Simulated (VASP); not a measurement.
# SrCd (Pm-3m) in VASP: notebook

SrCd is run at these levels: LDA; tasks: single point, relaxation of cell and atoms.

All numbers are computed with VASP 6.6.1; they aren't measurements. Logs are shortened: lines on timing, memory, paths and dates and some standing lists are left out, and cuts for length are marked.

### Step 1. The cell of the first run

Symmetry: Pm-3m, No. 221, cubic system. The conventional cell has a = 3.904 Å, b = 3.904 Å, c = 3.904 Å, α = 90.00°, β = 90.00°, γ = 90.00°. Sr (site symmetry m-3m) has 8 Cd at 3.38 Å and 6 Sr at 3.90 Å within 4.4 Å. Within 4.4 Å of Cd (site symmetry m-3m) lie 8 Sr at 3.38 Å and 6 Cd at 3.90 Å.

### Step 2. Single point, LDA

File INCAR:

```
SYSTEM = SrCd
ALGO     = Normal         ! electronic algorithm
EDIFF    = 1E-6           ! SCF threshold, eV
ENCUT    = 520            ! plane-wave cutoff, eV
GGA      = CA             ! functional
ISIF     = 2              ! what is computed and relaxed
ISMEAR   = -1             ! smearing method
LASPH    = .TRUE.         ! aspherical terms in the spheres
LCHARG   = .TRUE.         ! write CHGCAR
LELF     = .TRUE.         ! ELF
LREAL    = .FALSE.        ! projectors in reciprocal space
LVHAR    = .TRUE.       
LWAVE    = .FALSE.        ! write WAVECAR
NBANDS   = 18             ! bands
NELM     = 80             ! most SCF steps
PREC     = Accurate       ! precision mode
SIGMA    = 0.05           ! smearing width, eV
```

File KPOINTS:

```
k-points
0
G
  10 10 10
  0 0 0
```

File POSCAR:

```
SrCd
1.0
    3.9038749012      0.0000000000      0.0000000000
    0.0000000000      3.9038749012      0.0000000000
    0.0000000000      0.0000000000      3.9038749012
Sr Cd
1 1
Direct
    0.5000000000      0.5000000000      0.5000000000
    0.0000000000      0.0000000000      0.0000000000
```

Potentials or basis: VASP PAW LDA potentials, release 64 (Sr_sv, Cd).

Launch:

```
> cat potpaw_LDA.64/Sr_sv/POTCAR potpaw_LDA.64/Cd/POTCAR > POTCAR
> mpirun -np 1 vasp_std > vasp.out
```

OUTCAR:

```text
SYSTEM = SrCd
   EDIFF = 1E-6
   ENCUT = 520
   GGA = CA
   ISIF = 2
   ISMEAR = -1
   LASPH = .TRUE.
   LREAL = .FALSE.
   NELM = 80
   PREC = Accurate

 ion  position               nearest neighbor table
   1  0.500  0.500  0.500-   2 3.38   2 3.38   2 3.38   2 3.38   2 3.38   2 3.38   2 3.38   2 3.38

   2  0.000  0.000  0.000-   1 3.38   1 3.38   1 3.38   1 3.38   1 3.38   1 3.38   1 3.38   1 3.38

  LATTYP: Found a simple cubic cell.
 ALAT       =     3.9038749012

  Lattice vectors:

 A1 = (   3.9038749012,   0.0000000000,   0.0000000000)
 A2 = (   0.0000000000,   3.9038749012,   0.0000000000)
 A3 = (   0.0000000000,   0.0000000000,   3.9038749012)

Analysis of symmetry for initial positions (statically):
=====================================================================
 Subroutine PRICEL returns:
 Original cell was already a primitive cell.

 Routine SETGRP: Setting up the symmetry group for a
 simple cubic supercell.

 Subroutine GETGRP returns: Found 48 space group operations
 (whereof 48 operations were pure point group operations)
 out of a pool of 48 trial point group operations.

The static configuration has the point symmetry O_h .

Analysis of symmetry for dynamics (positions and initial velocities):
=====================================================================
 Subroutine PRICEL returns:
 Original cell was already a primitive cell.

 Routine SETGRP: Setting up the symmetry group for a
 simple cubic supercell.

 Subroutine GETGRP returns: Found 48 space group operations
 (whereof 48 operations were pure point group operations)
 out of a pool of 48 trial point group operations.

The dynamic configuration has the point symmetry O_h .

 Subroutine INISYM returns: Found 48 space group operations
 (whereof 48 operations are pure point group operations),
 and found     1 'primitive' translations

----------------------------------------------------------------------------------------

                                     Primitive cell

  volume of cell :      59.4960

  direct lattice vectors                    reciprocal lattice vectors
     3.903874901  0.000000000  0.000000000     0.256155749  0.000000000  0.000000000
     0.000000000  3.903874901  0.000000000     0.000000000  0.256155749  0.000000000
     0.000000000  0.000000000  3.903874901     0.000000000  0.000000000  0.256155749

  length of vectors
     3.903874901  3.903874901  3.903874901     0.256155749  0.256155749  0.256155749

  position of ions in fractional coordinates (direct lattice)
[... 8 lines left out ...]
----------------------------------------------------------------------------------------

 KPOINTS: k-points

Automatic generation of k-mesh.
 Grid dimensions read from file:
 generate k-points for:   10   10   10

 Generating k-lattice:

  Cartesian coordinates                     Fractional coordinates (reciprocal lattice)
     0.025615575  0.000000000  0.000000000     0.100000000  0.000000000  0.000000000
     0.000000000  0.025615575  0.000000000     0.000000000  0.100000000  0.000000000
     0.000000000  0.000000000  0.025615575     0.000000000  0.000000000  0.100000000

  Length of vectors
     0.025615575  0.025615575  0.025615575

  Shift w.r.t. Gamma in fractional coordinates (k-lattice)
     0.000000000  0.000000000  0.000000000

 Subroutine IBZKPT returns following result:
 ===========================================

 Found     56 irreducible k-points:

 Following reciprocal coordinates:
            Coordinates               Weight
  0.000000  0.000000  0.000000      1.000000
  0.100000  0.000000  0.000000      6.000000
  0.200000  0.000000  0.000000      6.000000
  0.300000  0.000000  0.000000      6.000000
  0.400000  0.000000  0.000000      6.000000
  0.500000  0.000000  0.000000      3.000000
[... 16 lines left out ...]
  0.200000  0.100000  0.100000     24.000000
  0.300000  0.100000  0.100000     24.000000
 [... further k-points ...]
   k-points           NKPTS =     56   k-points in BZ     NKDIM =     56   number of bands    NBANDS=     18
   number of dos      NEDOS =    301   number of ions     NIONS =      2
   total plane-waves  NPLWV =  27000
   dimension x,y,z NGX =    30 NGY =   30 NGZ =   30
   dimension x,y,z NGXF=    60 NGYF=   60 NGZF=   60
   ions per type =               1   1
   NGX,Y,Z   is equivalent  to a cutoff of  12.78, 12.78, 12.78 a.u.
   NGXF,Y,Z  is equivalent  to a cutoff of  25.55, 25.55, 25.55 a.u.
 SYSTEM =  SrCd
   PREC   = accura    normal or accurate (medium, high low for compatibility)
   ISTART =      0    job   : 0-new  1-cont  2-samecut
   ICHARG =      2    charge: 1-file 2-atom 10-const
   ISPIN  =      1    spin polarized calculation?
   LNONCOLLINEAR =      F non collinear calculations
   LSORBIT =      F    spin-orbit coupling
   LASPH  =      T    aspherical Exc in radial PAW
   ENCUT  =  520.0 eV  38.22 Ry    6.18 a.u.   7.26  7.26  7.26*2*pi/ulx,y,z
   NELM   =     80;   NELMIN=  2; NELMDL= -5     # of ELM steps
   EDIFF  = 0.1E-05   stopping-criterion for ELM
   LREAL  =      F    real-space projection
   EDIFFG = 0.1E-04   stopping-criterion for IOM
   NSW    =      0    number of steps for IOM
   IBRION =     -1    ionic relax: 0-MD 1-quasi-New 2-CG
   NFREE  =      0    steps in history (QN), initial steepest desc. (CG)
   ISIF   =      2    stress and relaxation
   ISYM   =      2    0-nonsym 1-usesym 2-fastsym
   POTIM  = 0.5000    time-step for ionic-motion
   TEBEG  =    0.0;   TEEND  =   0.0 temperature during run
   PSTRESS=    0.0 pullay stress
   NELECT =      22.0000    total number of electrons
   NUPDOWN=      -1.0000    fix difference up-down
   EMIN   =  10.00;   EMAX   =-10.00  energy-range for DOS
   EFERMI =   0.00;   METHOD = LEGACY
   ISMEAR =    -1;   SIGMA  =   0.05  broadening in eV -4-tet -1-fermi 0-gaus
   EFERMI_NEDOS =   21; number of points for ismear=-14 and -15
   IALGO  =     38    algorithm
   IMIX   =      4    mixing-type and parameters
     AMIX     =   0.40;   BMIX     =  1.00
     AMIX_MAG =   1.60;   BMIX_MAG =  1.00
  volume/ion in A,a.u.               =      29.75       200.75
  Fermi-wavevector in a.u.,A,eV,Ry     =   1.175041  2.220506 18.785867  1.380722
  Thomas-Fermi vector in A             =   2.311429
   LORBIT       =      0    0 simple, 1 ext, 2 COOP (PROOUT), +10 PAW based schemes
   GGA     = CA    functional components
   LHFCALC =     F    Hartree Fock is set to
   AEXX    =    0.0000 exact exchange contribution
   IVDW    =     0    specifies the selected vdW correction
   LEPSILON=     F    determine dielectric tensor
   LRPA    =     F    only Hartree local field effects (RPA)
 non-spin polarized calculation
  energy-cutoff  :      520.00
  volume of cell :       59.50
 maximum number of plane-waves:      1628
 NGX is ok and might be reduce to    30
   NGX = 15   NGY = 15   NGZ = 15

 number of electron      22.0000008 magnetization

 Free energy of the ion-electron system (eV)
  ---------------------------------------------------
  ext. energy  EPLUGINS =         0.00000000
  ---------------------------------------------------
  free energy    TOTEN  =        -4.12189659 eV

  energy without entropy =       -4.11273616  energy(sigma->0) =       -4.11731638

 E-fermi :   2.4177     XC(G=0):  -9.7579

 val. band max:        2.3942312009   @ k =   0.5000   0.5000   0.1000
 cond. band min:       2.5122077255   @ k =   0.5000   0.5000   0.0000
 fundamental gap:      0.1179765245
 Fermi energy:         2.4177386538

 k-point     1 :       0.0000    0.0000    0.0000
  band No.  band energies     occupation
      1     -32.9930      2.00000
      2     -15.0281      2.00000
      3     -15.0281      2.00000
      4     -15.0281      2.00000
      5      -6.3060      2.00000
      6      -6.3060      2.00000
[... 10 lines left out ...]
     17       7.8928      0.00000
     18       7.8928      0.00000

 k-point     2 :       0.1000    0.0000    0.0000
  band No.  band energies     occupation
      1     -32.9913      2.00000
      2     -15.0588      2.00000
      3     -15.0260      2.00000
      4     -15.0260      2.00000
      5      -6.3026      2.00000
      6      -6.2855      2.00000
[... 10 lines left out ...]
     17       8.3788      0.00000
     18       8.3788      0.00000

 k-point     3 :       0.2000    0.0000    0.0000
  band No.  band energies     occupation
      1     -32.9869      2.00000
      2     -15.1380      2.00000
      3     -15.0205      2.00000
      4     -15.0205      2.00000
      5      -6.2935      2.00000
      6      -6.2320      2.00000
[... 10 lines left out ...]
     17       9.2381      0.00000
     18       9.2381      0.00000

 k-point     4 :       0.3000    0.0000    0.0000
  band No.  band energies     occupation
      1     -32.9815      2.00000
      2     -15.2334      2.00000
      3     -15.0137      2.00000
      4     -15.0137      2.00000
      5      -6.2822      2.00000
      6      -6.1661      2.00000
[... 10 lines left out ...]
     17      10.2082      0.00000
     18      10.2082      0.00000

 k-point     5 :       0.4000    0.0000    0.0000
  band No.  band energies     occupation
      1     -32.9770      2.00000
      2     -15.3087      2.00000
      3     -15.0082      2.00000
      4     -15.0082      2.00000
      5      -6.2731      2.00000
      6      -6.1453      2.00000
[... 10 lines left out ...]
     17      10.1417      0.00000
     18      11.2709      0.00000

 k-point     6 :       0.5000    0.0000    0.0000
  band No.  band energies     occupation
      1     -32.9753      2.00000
      2     -15.3370      2.00000
      3     -15.0061      2.00000
      4     -15.0061      2.00000
      5      -6.2696      2.00000
      6      -6.1483      2.00000
[... 10 lines left out ...]
     17       9.9315      0.00000
     18      10.9165      0.00000

 k-point     7 :       0.1000    0.1000    0.0000
  band No.  band energies     occupation
      1     -32.9897      2.00000
      2     -15.0598      2.00000
      3     -15.0529      2.00000
      4     -15.0238      2.00000
      5      -6.2911      2.00000
      6      -6.2735      2.00000
[... 10 lines left out ...]
     17       8.2852      0.00000
     18       8.8536      0.00000

 k-point     8 :       0.2000    0.1000    0.0000
  band No.  band energies     occupation
      1     -32.9853      2.00000
      2     -15.1350      2.00000
      3     -15.0496      2.00000
      4     -15.0181      2.00000
      5      -6.2798      2.00000
      6      -6.2234      2.00000
[... 10 lines left out ...]
     17       8.7518      0.00000
     18       9.6240      0.00000
[... 229 lines left out ...]
     17       8.9804      0.00000
     18       9.7488      0.00000

 k-point    20 :       0.5000    0.4000    0.0000
  band No.  band energies     occupation
      1     -32.9603      2.00000
      2     -15.2847      2.00000
      3     -15.2539      2.00000
      4     -14.9765      2.00000
      5      -6.2907      2.00000
      6      -6.2061      2.00000
[... 10 lines left out ...]
     17       9.2340      0.00000
     18       9.4165      0.00000

 k-point    21 :       0.5000    0.5000    0.0000
  band No.  band energies     occupation
      1     -32.9587      2.00000
      2     -15.2792      2.00000
      3     -15.2792      2.00000
      4     -14.9734      2.00000
      5      -6.3044      2.00000
      6      -6.2043      2.00000
[... 10 lines left out ...]
     17       9.1147      0.00000
     18       9.1693      0.00000

 k-point    22 :       0.1000    0.1000    0.1000
  band No.  band energies     occupation
      1     -32.9880      2.00000
      2     -15.0602      2.00000
      3     -15.0507      2.00000
      4     -15.0507      2.00000
      5      -6.2707      2.00000
      6      -6.2707      2.00000
[... 10 lines left out ...]
     17       8.3437      0.00000
     18       8.6514      0.00000

 k-point    23 :       0.2000    0.1000    0.1000
  band No.  band energies     occupation
      1     -32.9836      2.00000
      2     -15.1319      2.00000
      3     -15.0490      2.00000
      4     -15.0449      2.00000
      5      -6.2634      2.00000
      6      -6.2177      2.00000
[... 10 lines left out ...]
     17       9.0730      0.00000
     18       9.2913      0.00000

 k-point    24 :       0.3000    0.1000    0.1000
  band No.  band energies     occupation
      1     -32.9782      2.00000
      2     -15.2250      2.00000
      3     -15.0401      2.00000
      4     -15.0378      2.00000
      5      -6.2544      2.00000
      6      -6.1601      2.00000
[... 10 lines left out ...]
     17       9.5510      0.00000
     18      10.2472      0.00000

 [... further k-points ...]

------------------------ aborting loop because EDIFF is reached ----------------------------------------

  FORCE on cell =-STRESS in cart. coord.  units (eV):
  Direction    XX          YY          ZZ          XY          YZ          ZX
  --------------------------------------------------------------------------------------
  -------------------------------------------------------------------------------------
  Total        0.0481311      0.0481311      0.0481311     -0.0000000     -0.0000000     -0.0000000
  in kB        1.2961299      1.2961299      1.2961299     -0.0000000     -0.0000000     -0.0000000
  external PRESSURE =       1.2961299 kB  Pullay stress =       0.0000000 kB

 VOLUME and BASIS-vectors are now :
 -----------------------------------------------------------------------------
  energy-cutoff  :      520.00
  volume of cell :       59.50
      direct lattice vectors                 reciprocal lattice vectors
     3.903874901  0.000000000  0.000000000     0.256155749  0.000000000  0.000000000
     0.000000000  3.903874901  0.000000000     0.000000000  0.256155749  0.000000000
     0.000000000  0.000000000  3.903874901     0.000000000  0.000000000  0.256155749

 POSITION                                       TOTAL-FORCE (eV/Angst)
 -----------------------------------------------------------------------------------
      1.95194      1.95194      1.95194         0.000000      0.000000      0.000000
      0.00000      0.00000      0.00000         0.000000      0.000000      0.000000
 -----------------------------------------------------------------------------------
    total drift:                                0.000000      0.000000     -0.000000

  FREE ENERGIE OF THE ION-ELECTRON SYSTEM (eV)
  ---------------------------------------------------
  free  energy   TOTEN  =        -4.1218965923 eV

  energy  without entropy=       -4.1127361649  energy(sigma->0) =       -4.11731638
```

Run time: 19 s. Hardware: 1 thread of Intel Xeon 6975P-C (Granite Rapids), shared host; peak memory 0.19 GiB.

Results:

```yaml
Free_energy: -4.1219 eV
Pressure: 0.1 GPa
Band_gap_on_the_k_mesh: zero (bands 11 and 12 overlap by 2.26 eV)
```

Levels at points of the mesh, in eV from the Fermi level:
```csv
k point,band 9,band 10,band 11,band 12,band 13,band 14
"(0.00, 0.00, 0.00)",-8.53,-6.06,1.33,1.33,4.28,4.28
"(0.50, 0.00, 0.00)",-8.51,-3.62,-2.52,1.70,2.27,2.27
"(0.50, 0.50, 0.00)",-8.38,-3.27,0.09,0.09,1.21,4.02
"(0.50, 0.50, 0.50)",-8.38,-0.93,-0.93,-0.93,-0.67,5.12
```

### Step 3. Relaxation of cell and atoms, LDA

This run uses another cell than the first one, of 32.86 Å³/atom.

File INCAR:

```
PREC     = Accurate       # precision mode
ENCUT    = 600            # plane-wave cutoff, eV
EDIFF    = 1E-7           # SCF threshold, eV
ISMEAR   = -1             # smearing method
SIGMA    = 0.05           # smearing width, eV
LREAL    = F              # projectors in reciprocal space
LASPH    = T              # aspherical terms in the spheres
NELM     = 80             # most SCF steps
ALGO     = Normal         # electronic algorithm
ISIF     = 3              # what is computed and relaxed
LWAVE    = F              # write WAVECAR
LCHARG   = F              # write CHGCAR
GGA      = CA             # functional
IBRION   = 2              # ionic algorithm
NSW      = 80             # ionic steps
EDIFFG   = -0.01          # ionic threshold
```

File KPOINTS:

```
Automatic mesh
0
Gamma
  10 10 10
```

File POSCAR:

```
SrCd
1.0
    4.0356300000      0.0000000000      0.0000000000
    0.0000000000      4.0356300000      0.0000000000
    0.0000000000      0.0000000000      4.0356300000
Sr Cd
1 1
Direct
    0.5000000000      0.5000000000      0.5000000000
    0.0000000000      0.0000000000      0.0000000000
```

Potentials or basis: VASP PAW LDA potentials, release 64 (Sr_sv, Cd).

Launch:

```
> cat potpaw_LDA.64/Sr_sv/POTCAR potpaw_LDA.64/Cd/POTCAR > POTCAR
> mpirun -np 1 vasp_std > vasp.out
```

Wall time 35 s (1 thread of Intel Xeon 6975P-C (Granite Rapids), shared host); peak memory 0.22 GiB.

The run converged. Its results:

- Free energy: -4.1232 eV
- Relaxed volume: 29.87 Å³/atom
- Relaxed cell: a = 3.909 Å, b = 3.909 Å, c = 3.909 Å, α = 90.00°, β = 90.00°, γ = 90.00°
- Space group after relaxing (to 0.1 Å): Pm-3m (No. 221)
- Energy gained by relaxing: 26.2 meV/atom
- Ionic steps: 3
- Pressure after relaxing: 0.0 GPa
- Band gap on the k mesh: zero (bands 11 and 12 overlap by 2.25 eV)

The path:
```tsv
step	energy change (eV)	largest force (eV/Å)	pressure (GPa)	volume (Å³)
1	0.0000	0.0000	-2.54	65.73
2	-0.0498	0.0000	-0.63	60.90
3	-0.0523	0.0000	-0.03	59.73
```

Final structure:
```xyz
2
Lattice="3.9091 0.0000 0.0000 0.0000 3.9091 0.0000 0.0000 0.0000 3.9091" Properties=species:S:1:pos:R:3 pbc="T T T"
Sr    1.9545    1.9545    1.9545
Cd    0.0000    0.0000    0.0000
```

Levels at points of the mesh, in eV from the Fermi level:
```tsv
k point	band 9	band 10	band 11	band 12	band 13	band 14
(0.00, 0.00, 0.00)	-8.53	-6.05	1.33	1.33	4.27	4.27
(0.50, 0.00, 0.00)	-8.51	-3.62	-2.52	1.70	2.27	2.27
(0.50, 0.50, 0.00)	-8.38	-3.27	0.09	0.09	1.21	4.01
(0.50, 0.50, 0.50)	-8.37	-0.92	-0.92	-0.92	-0.68	5.09
```
